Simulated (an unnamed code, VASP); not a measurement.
# WC (Qusongite) in two plane-wave programs, part 2 of 2

Wanted: the spread between two codes on one cell, functional and k mesh. The cell is taken from a series of runs on this material, whose earlier steps may have relaxed, scaled, displaced or heated it; both programs get it as it stands.

VASP 6.6.1 and the unnamed code.

So far: The starting structure; VASP: zone-centre phonons, PBEsol.

## (3) the unnamed code: zone-centre phonons, PBEsol

Level of this step: the unnamed code beside VASP: Kohn-Sham DFT, plane waves, PBEsol (unnamed code).

The unnamed code runs on its PAW soft_1 files.

The same cell, functional, mesh and smearing now go to the unnamed code, which takes its cutoff from its data sets.

input.yaml

```yaml
crystal:
  lattice:
    - [2.8667947965, 0.0, 0.0]
    - [-1.4333973983, 2.4827171212, 0.0]
    - [0.0, 0.0, 2.8044520564]
  atoms:
    - { symbol: W, position: [0.0, 0.0, 0.0] }
    - { symbol: C, position: [0.6666666667, 0.3333333333, 0.5] }
kpoints:
  mp_grid: { grid: [18, 18, 16] }
hamiltonian:
  xc: pbesol
  pseudopotentials: { kind: paw, paw: { folder: soft_1 }, xc_functional: pbe }
scf:
  occupations: { method: methfessel_paxton, width: 0.2 }
  lower_state_search: "off"
output:
  eigenvalues: true
phonons:
  method: dfpt
  qmesh: [3, 3, 4]
  temperatures: { t_max: 1000, t_step: 50 }
  qpath:
    path:
      - [[0.0, 0.0, 0.0], [0.5, 0.0, 0.0], [0.33333333, 0.33333333, 0.0], [0.0, 0.0, 0.0], [0.0, 0.0, 0.5], [0.5, 0.0, 0.5], [0.33333333, 0.33333333, 0.5], [0.0, 0.0, 0.5]]
      - [[0.5, 0.0, 0.5], [0.5, 0.0, 0.0]]
      - [[0.33333333, 0.33333333, 0.0], [0.33333333, 0.33333333, 0.5]]
    npoints: 10
```

On the command line:

```sh
$ dft run input.yaml --threads 18 --pin off --max-ram 92160MiB --backend cuda --events-out ev --progress --plain --runs-dir out --max-vram 78GiB
```

Numbers of over 12 decimals in the logs are rounded to 6 here.

Output:

```text
Warning: phonons: the dynamical matrix that this run interpolates holds no multipole term above the dipole-dipole one, and a site of this crystal is no centre of inversion, so its interpolated transverse optical and acoustic branches and sound speeds can stay off near Gamma, and the density of states and the thermodynamics with them. What a run solves at a wave vector of phonons.qpoints, Gamma apart, where the deck admits one, is free of this, and under fd what a larger phonons.supercell samples
Engine: dft, aarch64-unknown-linux-gnu
Pseudopotentials: kind: paw
Pseudopotential: W, paw, valence charge 14, recommended cutoff 420 eV (normal), soft_1/W.paw
Pseudopotential: C, paw, valence charge 4, recommended cutoff 420 eV (normal), soft_1/C.paw
Functional definition: PBEsol
  exchange = pbesol_x
  correlation = pbesol_c
[...]
Crystal: 2 atoms, lattice volume = 19.961 Å³
Basis set: ecut = 420 eV, 405 PW (Γ), exchange–correlation on 40×40×40 points (8 copies of the dense FFT grid, shifted against one another)
Bands: 13, of which v1, the nominal top of the filled ones, is band 9 counted from 1 (8 counted from 0)
Symmetry: 12 space group operations
k-points: 333 of 5184 (time reversal used)
Non-local potential: W, projectors of the file, l = 0: 3, l = 1: 2, l = 2: 2, l = 3: 1
Non-local potential: C, projectors of the file, l = 0: 2, l = 1: 2, l = 2: 1
PAW form: soft (Blöchl's): semilocal exchange-correlation on the pseudo side does not see the compensation charge
PAW frozen core: W, regenerated for the run's functional, and the local potential with it (the file was generated under x = pbe(κ = 0.804, μ = 0.219515), c = pbe(β = 0.066725))
PAW frozen core: C, regenerated for the run's functional, and the local potential with it (the file was generated under x = pbe(κ = 0.804, μ = 0.219515), c = pbe(β = 0.066725))
PAW one-centre angular grid: W, 590 points (default); XC on 64 Gauss nodes
PAW one-centre angular grid: C, 110 points (default); XC on 64 Gauss nodes
Initial density: superposition of atomic densities (chi_scale 0.1, normalization cell, long waves kept (reshape's long-wave potential 0.00 eV rms))
Initial wavefunctions: pseudopotential atomic-orbital guess
[...]
Functional: x = pbesol(κ = 0.804, μ = 0.123457), c = pbesol(β = 0.046)
SCF iter   1: F=—  HF=-10505.925063 eV  |F-HF|=—  |Δ(HF+E_count)|=         —  Δρ=1.33e-1  dr2=4.64e0  ethr=3.10e-3  ⟨swp⟩=5.0  Hψ=22112  notcnv=0
preconditioner: auto → none  [metal: Δε(μ)=0.051 eV  Ē_g=11.153 eV  σ=0.200 eV  W_gap=0.21  n_scr=8 (ndim 8)  ℏωp=26.3 eV  f_vac=0.000  D(μ)=0.19/eV (n_scr^D=0)  sad-step TF]
SCF iter   2: F=—  HF=-10505.346649 eV  |F-HF|=—  |Δ(HF+E_count)|=   5.78e-1  S|Δr|=    0.00e0  Δρ=9.41e-2  dr2=2.40e0  ethr=3.10e-3  ⟨swp⟩=2.0  Hψ=8277  notcnv=0
[...]
SCF iter   9: F=-10504.721643 eV  HF=-10504.721643 eV  |F-HF|=1.82e-12  |Δ(HF+E_count)|=  5.46e-12  S|Δr|=    0.00e0  Δρ=4.10e-8  dr2=1.24e-13  ethr=1.00e-12  ⟨swp⟩=5.0  Hψ=16555  notcnv=0
SCF 1 converged in 9 iterations: F = -10504.721643 eV  dr2 = 1.24e-13
  greatest PAW one-centre occupation: 0.999 electrons in one spin orbital (limit 2), on the W atom at site 0 (counted from 0), in its partial waves of l = 0
[...]
iter 1 solved again at ethr=1.48e-9 eV; its pass at ethr=3.10e-3 eV (dr2=2.66e-7 eV) is discarded
SCF iter   1: F=—  HF=-10504.721643 eV  |F-HF|=—  |Δ(HF+E_count)|=         —  Δρ=1.25e-7  dr2=2.73e-12  ethr=1.48e-9  ⟨swp⟩=3.4  Hψ=36679  notcnv=0
preconditioner: auto → none  [metal: Δε(μ)=0.043 eV  Ē_g=10.486 eV  σ=0.200 eV  W_gap=0.18  n_scr=8 (ndim 8)  ℏωp=26.3 eV  f_vac=0.000  D(μ)=0.30/eV (n_scr^D=0)]
SCF iter   2: F=-10504.721643 eV  HF=-10504.721643 eV  |F-HF|=3.64e-12  |Δ(HF+E_count)|=   1.46e-9  S|Δr|=    0.00e0  Δρ=8.51e-8  dr2=1.38e-12  ethr=1.00e-12  ⟨swp⟩=5.4  Hψ=16397  notcnv=0
SCF 2 converged in 2 iterations: F = -10504.721643 eV  dr2 = 1.38e-12
phonons: the bands overlap, so this run is a metal and interpolates without the dipole-dipole term. If the crystal is really an insulator or semiconductor, its LO-TO splitting is missing
[...]
NSCF: frozen V_eff on 333 k-points, pencils in batches of 32, up to order 52
[...]
NSCF: frozen V_eff on 333 k-points
[...]
DFPT response loops at q = (0, 0, 0) (fractional): preconditioner auto → Kerker (q_TF=auto, 2.682 Å⁻¹) (partly filled bands, converged f_vac=0.000); β = 1.00, the filter's whole step (`scf.mixing.beta` (0.50) is not read by the response loops under this deck's `scf.mixing.preconditioner`; to damp them name `kerker` or `kerker_dos`, under which they read `scf.mixing.beta`, and type it under 1.00, their step now; both keys bind the ground state too); Anderson in place of MSR1; while a model of the screening serves, it and β = 1 on shorter waves in the place of filter and β
[...]
NSCF: frozen V_eff on 333 k-points
[...]
DFPT response loops at q = (0, 0, 0.25) (fractional): mixed as the last ones told, above
[...]
DFPT response loops at q = (0, 0, -0.5) (fractional): mixed as the last ones told, above
[...]
DFPT response loops at q = (0, 0.333333, 0) (fractional): mixed as the last ones told, above
[...]
DFPT response loops at q = (0, 0.333333, 0.25) (fractional): mixed as the last ones told, above
[...]
DFPT response loops at q = (0, 0.333333, -0.5) (fractional): mixed as the last ones told, above
[...]
DFPT response loops at q = (0.333333, 0.333333, 0) (fractional): mixed as the last ones told, above
[...]
DFPT response loops at q = (0.333333, 0.333333, 0.25) (fractional): mixed as the last ones told, above
[...]
DFPT response loops at q = (0.333333, 0.333333, -0.5) (fractional): mixed as the last ones told, above
SCF converged after 9 iterations
Stability not checked: this state was not tested for a lower state beside it, because cold or Methfessel-Paxton smearing, or corrected tetrahedra, fill the levels in a way that the test cannot read (fill_not_monotonic; see scf.lower_state_search)
Free energy (F): -10504.721643 eV
Harris-Foulkes:  -10504.721643 eV  (|F-HF|=1.82e-12)
Internal energy: -10504.721602 eV  (E = F + TS)
E sigma→0 (E₀):  -10504.721633 eV
Entropy (-TS):   -0.000041 eV (-0.020 meV/atom)
Fermi energy:    21.232176 eV
--- Per-component energies (eV) ---
  E_band       = -47.460672
  E_kinetic    = 512.753600
  E_local      = -575.374451  (includes V_loc(G=0)·N_el)
  E_nonlocal   = 0.042125
  E_hartree    = 239.591894
  E_xc         = -314.951203
  E_vxc        = -291.966156  (∫ρ·V_xc dr)
  E_paw        = -8547.250949  (= ΣΔE_a)
  E_vpaw       = -172.099736  (= ΣTr[D̂ρ^β])
  E_aug_tail   = 0.000160  (compensation charges beyond the density's cutoff)
  E_ewald      = -1819.775737
  E_core_change = 0.242958  (= ΣΔE_core)
  E_smearing   = -0.000041  (= −TS)
  E_closure    = 0.000000  (closes the sum)
  Σ components = -10504.721643   (vs F -10504.721643, Δ=0.00e0)
--- Band table (eV; the first three rows and the last of 333) ---
  k-point 0: bands = [... 5 lower, 16.6631, 17.7370, 17.7370, 21.3242, 24.6311, 24.6311, 27.0753, 27.0753]
  k-point 1: bands = [... 5 lower, 16.6257, 17.7824, 17.7824, 21.3056, 24.2556, 24.2556, 27.3099, 27.3099]
  k-point 2: bands = [... 5 lower, 16.4631, 17.9155, 17.9155, 21.3387, 23.4734, 23.4734, 27.6389, 27.6389]
  k-point 332: bands = [... 5 lower, 13.6486, 15.6814, 19.6585, 20.5424, 25.8754, 28.0836, 29.2570, 30.7440]
--- Phonons (Γ-DFPT): 4 representative perturbations + reference (Σ response iterations 13) ---
  ASR residual: 1.218e-5 → 0.000e0 eV/Å²; symmetrization residual: 1.094e-9 eV/Å²
  ASR residual per site (eV/Å²): 1.22e-5 5.88e-6
  Γ frequencies (cm⁻¹): 0.00 0.00 0.00 632.60 646.70 646.70
--- Phonons (arbitrary-q DFPT): 9 irreducible q on the 3×3×4 mesh ---
  q = [0.0000, 0.0000, 0.0000] (star 1, of the zone-centre solve; hermiticity 9.84e-11, symmetrization 3.16e-11): -0.00 0.00 0.00 632.60 646.70 646.70
  q = [0.0000, 0.0000, 0.2500] (star 2, 4 solved perturbations in 3488 linear systems a pass and spin channel, the states on 592 of 5184 k-point pairs; hermiticity 2.40e-10, symmetrization 1.20e-10): 129.68 129.68 217.31 612.38 612.38 749.07
  q = [0.0000, 0.0000, -0.5000] (star 1, 4 solved perturbations in 1962 linear systems a pass and spin channel, the states on 333 of 5184 k-point pairs; hermiticity 1.66e-10, symmetrization 8.29e-11): 186.24 186.24 298.80 579.74 579.74 793.40
  q = [0.0000, 0.3333, 0.0000] (star 6, 6 solved perturbations in 9234 linear systems a pass and spin channel, the states on 1539 of 5184 k-point pairs; hermiticity 4.37e-10, symmetrization 1.53e-12): 153.92 173.56 251.91 637.27 674.87 716.60
  q = [0.0000, 0.3333, 0.2500] (star 12, 6 solved perturbations in 16416 linear systems a pass and spin channel, the states on 2736 of 5184 k-point pairs; hermiticity 4.61e-10, symmetrization 1.22e-12): 187.76 213.43 255.15 638.28 670.74 735.69
  q = [0.0000, 0.3333, -0.5000] (star 6, 6 solved perturbations in 9234 linear systems a pass and spin channel, the states on 1539 of 5184 k-point pairs; hermiticity 3.81e-10, symmetrization 8.27e-13): 215.73 232.80 267.01 644.32 676.56 750.81
  q = [0.3333, 0.3333, 0.0000] (star 2, 4 solved perturbations in 3402 linear systems a pass and spin channel, the states on 576 of 5184 k-point pairs; hermiticity 2.36e-10, symmetrization 1.18e-10): 208.91 231.79 255.67 643.74 692.30 707.61
  q = [0.3333, 0.3333, 0.2500] (star 4, 4 solved perturbations in 6048 linear systems a pass and spin channel, the states on 1024 of 5184 k-point pairs; hermiticity 2.45e-10, symmetrization 1.23e-10): 232.28 235.05 241.83 685.56 686.39 697.98
  q = [0.3333, 0.3333, -0.5000] (star 2, 4 solved perturbations in 3402 linear systems a pass and spin channel, the states on 576 of 5184 k-point pairs; hermiticity 1.97e-10, symmetrization 9.86e-11): 229.75 232.95 254.57 691.53 704.90 717.18
  sum rule: each row above includes the acoustic sum rule's correction from the zone centre's row sums; it moved no ω² by more than (0.36 cm⁻¹)²
  mesh force constants: q→R imaginary residual 0.00e0; ASR residual 1.218e-5 → 0.000e0 eV/Å²; symmetrization residual 1.421e-14 eV/Å²
  interpolated dispersion: 93 rows × 6 modes
  density of states and harmonic sums: on the 27×27×24 q-mesh, interpolated from the force constants of a 3×3×4 supercell (no non-analytic term)
  largest difference from the sums on the solved wave vectors: F 1.61e-2 eV, S 2.32e-5 and C_V 7.17e-6 eV/K
  zero-point energy: 0.166497 eV/cell   skipped modes (ω ≤ 0): 3   left out of the sums: 2.86e-5 of the cell's modes: C_V's classical limit lies that fraction below 3 k_B per atom; for a crystal, a wire or a layer, F and S can be off by more, and a phonons.interpolated_qmesh denser along its periods is the remedy for the sampling
```

Run time: 12 s. Hardware: 1 × NVIDIA GB200 (shared by up to 2 runs) with 18 threads of Arm Neoverse V2, shared host; peak memory 1.7 GiB.

Reading the cycles: dr2 is the Hartree energy of the density residual (eV), the measure of convergence; HF is the Harris–Foulkes estimate of the energy, which meets the free energy F at convergence.

## (4) Differences

Known differences besides the potentials themselves: VASP's run holds the zone centre alone; the data sets hold 18 valence electrons in the unnamed code (on its PAW soft_1 files) and 10 in VASP; the cutoff is 420 eV in the unnamed code and 600 eV in VASP; the unnamed code makes its cores anew for this functional, VASP keeps those of its PBE data sets. Total energies have different zeros and are not compared.

Both answers:

```tsv
quantity	unnamed code	VASP	difference
optical mode 1 (cm⁻¹)	632.6	642.0	-1.46 %
optical mode 2 to 3 (cm⁻¹)	646.7	654.9	-1.25 %
```

Modes are paired by rising frequency, not by their patterns, so a pair may set unlike modes beside each other; they are those without the splitting of longitudinal modes.

## (5) Summary of results

- r.m.s. difference of the optical zone-centre modes, each program's sorted by frequency (zone-centre phonons, PBEsol): 8.6 cm⁻¹
- difference in optical mode 1 (zone-centre phonons, PBEsol): -1.5 %

What this shows: The r.m.s. difference of the optical zone-centre modes, each program's sorted by frequency is 8.6 cm⁻¹ (zone-centre phonons, PBEsol). The data sets hold unlike numbers of valence electrons (18 in the unnamed code and 10 in VASP), so part of the differences may come from the potentials. Among the rows given in per cent, the largest difference of the zone-centre phonons, PBEsol pair is in optical mode 1, -1.5 %. Such differences can come from data sets, numerical settings and the points named under the comparisons, not from the functional's error against experiment.

[Lines on the potential files, build, host, timing and source positions are cut from VASP's logs without a mark.]

[Logs are printed without paths, hosts, clocks, repeated set-up lines and the standing remarks that a program may print on its own settings, such as how far it seeks lower states.]

[Hosts, paths, dates, database ids (printed as entryN), source tags and the programs' standing remarks are cut or masked in the printed files.]

[VASP runs that did not converge can be left out without a line of their own.]
